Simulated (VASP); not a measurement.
# Ti2Cd (I4/mmm) in VASP: a series of runs

The runs below take Ti2Cd through single point, with r2SCAN.

All numbers are computed with VASP 6.6.1; they aren't measurements. Logs are shortened: lines on timing, memory, paths and dates and some standing lists are left out, and cuts for length are marked.

**1. The cell of the first run**

Symmetry: I4/mmm, No. 139, tetragonal system. Conventional cell: a = 2.897 Å, b = 2.897 Å, c = 13.346 Å, α = 90.00°, β = 90.00°, γ = 90.00°. Within 3.7 Å of Ti (site symmetry 4mm) lie 8 Ti at 2.82 to 2.90 Å and 4 Cd at 3.13 Å. Within 3.8 Å of Cd (site symmetry 4/mmm) lie 4 Cd at 2.90 Å and 8 Ti at 3.13 Å.

**2. Single point, r2SCAN (biaxial strain in the a-b plane: +2.0 %)**

Input file POSCAR:

```
Ti2Cd
1.0
    2.8974476477      0.0000000000      0.0000000000
    0.0000000000      2.8974476477      0.0000000000
    0.0000000000      0.0000000000     13.3463644354
Ti Cd
4 2
Direct
    0.0000000000      0.0000000000      0.3227724482
    0.5000000000      0.5000000000      0.1772275518
    0.5000000000      0.5000000000      0.8227724482
    0.0000000000      0.0000000000      0.6772275518
    0.0000000000      0.0000000000      0.0000000000
    0.5000000000      0.5000000000      0.5000000000
```

Input file INCAR.step1:

```
PREC = Accurate ; ENCUT = 550
ISMEAR = 0 ; SIGMA = 0.1
LREAL = F ; LASPH = T
NELM = 120 ; NBANDS = 45
GGA = PE ; ALGO = Normal
EDIFF = 1E-5 ; LWAVE = T
LCHARG = F ; GGA_COMPAT = F
```

Input file INCAR.step2:

```
PREC = Accurate ; ENCUT = 550
EDIFF = 1E-6 ; ISMEAR = 0
SIGMA = 0.1 ; LREAL = F
LASPH = T ; NELM = 120
ALGO = Normal ; ISIF = 2
LWAVE = F ; LCHARG = F
METAGGA = R2SCAN ; LMIXTAU = T
NBANDS = 45 ; ISTART = 1
GGA_COMPAT = F
```

Input file KPOINTS:

```
regular mesh
0
Gamma
  12 12 4
```

Potentials or basis: VASP PAW PBE potentials, release 64 (Ti_sv, Cd).

Run with:

```bash
> cat potpaw_PBE.64/Ti_sv/POTCAR potpaw_PBE.64/Cd/POTCAR > POTCAR
> cp INCAR.step1 INCAR
> mpirun -np 1 vasp_std > vasp.out
> cp INCAR.step2 INCAR
> mpirun -np 1 vasp_std > vasp.out
```

OUTCAR:

```text
PREC = Accurate
   ENCUT = 550
   EDIFF = 1E-6
   ISMEAR = 0
   LREAL = F
   LASPH = T
   NELM = 120
   ISIF = 2
   METAGGA = R2SCAN
   ISTART = 1

 ion  position               nearest neighbor table
   1  0.000  0.000  0.323-   2 2.82   2 2.82   2 2.82   2 2.82   6 3.13   6 3.13   6 3.13   6 3.13

   2  0.500  0.500  0.177-   1 2.82   1 2.82   1 2.82   1 2.82   5 3.13   5 3.13   5 3.13   5 3.13

   3  0.500  0.500  0.823-   4 2.82   4 2.82   4 2.82   4 2.82   5 3.13   5 3.13   5 3.13   5 3.13

   4  0.000  0.000  0.677-   3 2.82   3 2.82   3 2.82   3 2.82   6 3.13   6 3.13   6 3.13   6 3.13

   5  0.000  0.000  0.000-   2 3.13   3 3.13   2 3.13   3 3.13   2 3.13   3 3.13   2 3.13   3 3.13

   6  0.500  0.500  0.500-   1 3.13   4 3.13   1 3.13   4 3.13   1 3.13   4 3.13   1 3.13   4 3.13

  LATTYP: Found a simple tetragonal cell.
 ALAT       =     2.8974476477
 C/A-ratio  =     4.6062486913

  Lattice vectors:

 A1 = (   2.8974476477,   0.0000000000,   0.0000000000)
 A2 = (   0.0000000000,   2.8974476477,   0.0000000000)
 A3 = (   0.0000000000,   0.0000000000,  13.3463644354)

Analysis of symmetry for initial positions (statically):
=====================================================================
 Subroutine PRICEL returns following result:

  LATTYP: Found a body centered tetragonal cell.
 ALAT       =     2.8974476477
 C/A-ratio  =     4.6062486913

  Lattice vectors:

 A1 = (  -1.4487238239,   1.4487238239,   6.6731822177)
 A2 = (   1.4487238238,  -1.4487238239,   6.6731822177)
 A3 = (   1.4487238239,   1.4487238238,  -6.6731822177)

   2 primitive cells build up your supercell.

 Routine SETGRP: Setting up the symmetry group for a
 simple tetragonal supercell.

 Subroutine GETGRP returns: Found 16 space group operations
 (whereof 16 operations were pure point group operations)
 out of a pool of 16 trial point group operations.

The static configuration has the point symmetry D_4h.

Analysis of symmetry for dynamics (positions and initial velocities):
=====================================================================
 Subroutine PRICEL returns following result:

  LATTYP: Found a body centered tetragonal cell.
 ALAT       =     2.8974476477
 C/A-ratio  =     4.6062486913

  Lattice vectors:

 A1 = (  -1.4487238239,   1.4487238239,   6.6731822177)
 A2 = (   1.4487238238,  -1.4487238239,   6.6731822177)
 A3 = (   1.4487238239,   1.4487238238,  -6.6731822177)

   2 primitive cells build up your supercell.

 Routine SETGRP: Setting up the symmetry group for a
 simple tetragonal supercell.

 Subroutine GETGRP returns: Found 16 space group operations
 (whereof 16 operations were pure point group operations)
 out of a pool of 16 trial point group operations.

The dynamic configuration has the point symmetry D_4h.

 Subroutine INISYM returns: Found 16 space group operations
 (whereof 16 operations are pure point group operations),
 and found     2 'primitive' translations

----------------------------------------------------------------------------------------

                                     Primitive cell

  volume of cell :      56.0227

  direct lattice vectors                    reciprocal lattice vectors
    -1.448723824  1.448723824  6.673182218     0.000000000  0.345131344  0.074926772
     1.448723824 -1.448723824  6.673182218     0.345131344  0.000000000  0.074926772
     1.448723824  1.448723824 -6.673182218     0.345131344  0.345131344  0.000000000

  length of vectors
     6.980613322  6.980613322  6.980613322     0.353170873  0.353170873  0.488089427

  position of ions in fractional coordinates (direct lattice)
     0.322772448  0.322772448  0.000000000
     0.677227552  0.677227552  0.000000000
     0.000000000  0.000000000  0.000000000

  ion indices of the primitive-cell ions
   primitive index   ion index
                 1           1
                 2           4
                 3           5

----------------------------------------------------------------------------------------

 KPOINTS: regular mesh

Automatic generation of k-mesh.
 Grid dimensions read from file:
 generate k-points for:   12   12    4

 Generating k-lattice:

  Cartesian coordinates                     Fractional coordinates (reciprocal lattice)
     0.028760945  0.000000000  0.000000000     0.083333333  0.000000000  0.000000000
     0.000000000  0.028760945  0.000000000     0.000000000  0.083333333  0.000000000
     0.000000000  0.000000000  0.018731693     0.000000000  0.000000000  0.250000000

  Length of vectors
     0.028760945  0.028760945  0.018731693

  Shift w.r.t. Gamma in fractional coordinates (k-lattice)
     0.000000000  0.000000000  0.000000000

 Subroutine IBZKPT returns following result:
 ===========================================

 Found     84 irreducible k-points:

 Following reciprocal coordinates:
            Coordinates               Weight
  0.000000  0.000000  0.000000      1.000000
  0.083333  0.000000  0.000000      4.000000
  0.166667  0.000000  0.000000      4.000000
  0.250000  0.000000  0.000000      4.000000
  0.333333  0.000000  0.000000      4.000000
  0.416667  0.000000  0.000000      4.000000
[... 16 lines left out ...]
  0.333333  0.333333  0.000000      4.000000
  0.416667  0.333333  0.000000      8.000000
 [... further k-points ...]
   k-points           NKPTS =     84   k-points in BZ     NKDIM =     84   number of bands    NBANDS=     45
   number of dos      NEDOS =    301   number of ions     NIONS =      6
   total plane-waves  NPLWV =  62208
   dimension x,y,z NGX =    24 NGY =   24 NGZ =  108
   dimension x,y,z NGXF=    48 NGYF=   48 NGZF=  216
   ions per type =               4   2
   NGX,Y,Z   is equivalent  to a cutoff of  13.77, 13.77, 13.45 a.u.
   NGXF,Y,Z  is equivalent  to a cutoff of  27.54, 27.54, 26.91 a.u.
 SYSTEM =  unknown system
   PREC   = accura    normal or accurate (medium, high low for compatibility)
   ISTART =      1    job   : 0-new  1-cont  2-samecut
   ICHARG =      0    charge: 1-file 2-atom 10-const
   ISPIN  =      1    spin polarized calculation?
   LNONCOLLINEAR =      F non collinear calculations
   LSORBIT =      F    spin-orbit coupling
   LASPH  =      T    aspherical Exc in radial PAW
   ENCUT  =  550.0 eV  40.42 Ry    6.36 a.u.   5.54  5.54 25.52*2*pi/ulx,y,z
   NELM   =    120;   NELMIN=  2; NELMDL=  0     # of ELM steps
   EDIFF  = 0.1E-05   stopping-criterion for ELM
   LREAL  =      F    real-space projection
   EDIFFG = 0.1E-04   stopping-criterion for IOM
   NSW    =      0    number of steps for IOM
   IBRION =     -1    ionic relax: 0-MD 1-quasi-New 2-CG
   NFREE  =      0    steps in history (QN), initial steepest desc. (CG)
   ISIF   =      2    stress and relaxation
   ISYM   =      2    0-nonsym 1-usesym 2-fastsym
   POTIM  = 0.5000    time-step for ionic-motion
   TEBEG  =    0.0;   TEEND  =   0.0 temperature during run
   PSTRESS=    0.0 pullay stress
   NELECT =      72.0000    total number of electrons
   NUPDOWN=      -1.0000    fix difference up-down
   EMIN   =  10.00;   EMAX   =-10.00  energy-range for DOS
   EFERMI =   0.00;   METHOD = LEGACY
   ISMEAR =     0;   SIGMA  =   0.10  broadening in eV -4-tet -1-fermi 0-gaus
   EFERMI_NEDOS =   21; number of points for ismear=-14 and -15
   IALGO  =     38    algorithm
   IMIX   =      4    mixing-type and parameters
     AMIX     =   0.40;   BMIX     =  1.00
     AMIX_MAG =   1.60;   BMIX_MAG =  1.00
  volume/ion in A,a.u.               =      18.67       126.02
  Fermi-wavevector in a.u.,A,eV,Ry     =   1.412714  2.669642 27.153978  1.995761
  Thomas-Fermi vector in A             =   2.534434
   LORBIT       =      0    0 simple, 1 ext, 2 COOP (PROOUT), +10 PAW based schemes
   METAGGA = R2SCAN    functional components
   LHFCALC =     F    Hartree Fock is set to
   AEXX    =    0.0000 exact exchange contribution
   IVDW    =     0    specifies the selected vdW correction
   LEPSILON=     F    determine dielectric tensor
   LRPA    =     F    only Hartree local field effects (RPA)
 non-spin polarized calculation
 Gauss-broadening in eV      SIGMA  =   0.10
  energy-cutoff  :      550.00
  volume of cell :      112.05
 maximum number of plane-waves:      3315
 NGX is ok and might be reduce to    24
   NGX = 11   NGY = 11   NGZ = 51

 number of electron      72.0000012 magnetization

 Free energy of the ion-electron system (eV)
  ---------------------------------------------------
  ext. energy  EPLUGINS =         0.00000000
  ---------------------------------------------------
  free energy    TOTEN  =       -92.54139211 eV

  energy without entropy =      -92.52672696  energy(sigma->0) =      -92.53405954

 E-fermi :   6.2515     XC(G=0): -12.2594

 val. band max:        6.2405753963   @ k =   0.0833   0.0833   0.0000
 cond. band min:       6.2541827680   @ k =   0.4167   0.1667   0.0000
 fundamental gap:      0.0136073717
 Fermi energy:         6.2515267373

 k-point     1 :       0.0000    0.0000    0.0000
  band No.  band energies     occupation
      1     -53.1288      2.00000
      2     -53.1288      2.00000
      3     -53.0121      2.00000
      4     -53.0121      2.00000
      5     -28.4442      2.00000
      6     -28.4426      2.00000
[... 37 lines left out ...]
     44       8.4725      0.00000
     45       8.9003      0.00000

 k-point     2 :       0.0833    0.0000    0.0000
  band No.  band energies     occupation
      1     -53.1239      2.00000
      2     -53.1239      2.00000
      3     -53.0112      2.00000
      4     -53.0111      2.00000
      5     -28.4406      2.00000
      6     -28.4391      2.00000
[... 37 lines left out ...]
     44       8.2287      0.00000
     45       8.6723      0.00000

 k-point     3 :       0.1667    0.0000    0.0000
  band No.  band energies     occupation
      1     -53.1101      2.00000
      2     -53.1101      2.00000
      3     -53.0089      2.00000
      4     -53.0088      2.00000
      5     -28.4348      2.00000
      6     -28.4338      2.00000
[... 997 lines left out ...]
     44       8.2401      0.00000
     45       8.2556      0.00000

 k-point    24 :       0.4167    0.3333    0.0000
  band No.  band energies     occupation
      1     -53.0049      2.00000
      2     -53.0049      2.00000
      3     -52.9896      2.00000
      4     -52.9896      2.00000
      5     -28.5097      2.00000
      6     -28.5096      2.00000
[... 37 lines left out ...]
     44       8.3780      0.00000
     45       8.5774      0.00000

 [... further k-points ...]

------------------------ aborting loop because EDIFF is reached ----------------------------------------

  FORCE on cell =-STRESS in cart. coord.  units (eV):
  Direction    XX          YY          ZZ          XY          YZ          ZX
  --------------------------------------------------------------------------------------
  -------------------------------------------------------------------------------------
  Total       -2.2786098     -2.2786098     -0.2727065      0.0000000      0.0000000      0.0000000
  in kB      -32.5826475    -32.5826475     -3.8995264      0.0000000      0.0000000      0.0000000
  external PRESSURE =     -23.0216071 kB  Pullay stress =       0.0000000 kB

 VOLUME and BASIS-vectors are now :
 -----------------------------------------------------------------------------
  energy-cutoff  :      550.00
  volume of cell :      112.05
      direct lattice vectors                 reciprocal lattice vectors
     2.897447648  0.000000000  0.000000000     0.345131344  0.000000000  0.000000000
     0.000000000  2.897447648  0.000000000     0.000000000  0.345131344  0.000000000
     0.000000000  0.000000000 13.346364435     0.000000000  0.000000000  0.074926772

 POSITION                                       TOTAL-FORCE (eV/Angst)
 -----------------------------------------------------------------------------------
      0.00000      0.00000      4.30784         0.000000      0.000000      0.013196
      1.44872      1.44872      2.36534         0.000000      0.000000     -0.013196
      1.44872      1.44872     10.98102        -0.000000     -0.000000      0.013196
      0.00000      0.00000      9.03853        -0.000000      0.000000     -0.013196
      0.00000      0.00000      0.00000        -0.000000     -0.000000     -0.000000
      1.44872      1.44872      6.67318         0.000000     -0.000000      0.000000
 -----------------------------------------------------------------------------------
    total drift:                                0.000000     -0.000000      0.000000

  FREE ENERGIE OF THE ION-ELECTRON SYSTEM (eV)
  ---------------------------------------------------
  free  energy   TOTEN  =       -92.5413921142 eV

  energy  without entropy=      -92.5267269570  energy(sigma->0) =      -92.53405954
```

It took 36 min on 1 thread of Oxide Virtual Turin-like, shared host; peak memory 0.47 GiB.

Results:

```yaml
Free_energy: -92.5414 eV
Pressure: -2.3 GPa
Largest_force: 0.013 eV/Å
Band_gap_on_the_k_mesh: zero (bands 36 and 37 overlap by 0.49 eV)
```

Forces on the atoms (eV/Å):
```
Ti   0.000  0.000  0.013
Ti   0.000  0.000 -0.013
Ti   0.000  0.000  0.013
Ti   0.000  0.000 -0.013
Cd   0.000  0.000  0.000
Cd   0.000  0.000  0.000
```

Stress tensor (GPa, compression positive):
```
-3.26  0.00  0.00
 0.00 -3.26  0.00
 0.00  0.00 -0.39
```

Levels at points of the mesh, in eV from the Fermi level:
| k point | band 34 | band 35 | band 36 | band 37 | band 38 | band 39 |
| --- | --- | --- | --- | --- | --- | --- |
| (0.00, 0.00, 0.00) | -1.55 | -0.71 | 0.05 | 0.07 | 0.10 | 1.25 |
| (0.50, 0.00, 0.00) | -1.12 | -1.08 | -1.08 | 0.35 | 0.35 | 0.35 |
| (0.50, 0.50, 0.00) | -1.13 | -0.11 | -0.11 | 1.57 | 1.57 | 1.69 |
| (0.00, 0.00, 0.50) | -1.56 | -0.39 | -0.39 | 0.08 | 0.08 | 1.29 |
| (0.50, 0.00, 0.50) | -1.48 | -0.78 | -0.78 | 0.33 | 0.33 | 0.35 |
| (0.50, 0.50, 0.50) | -1.37 | 0.47 | 0.47 | 0.47 | 0.47 | 2.22 |

Caveat: the cell differs from its parent crystal (biaxial strain in the a-b plane: +2.0 %); the PAW data sets were made with another functional, which shifts forces and pressure a little.

[end of part 1 of 2]
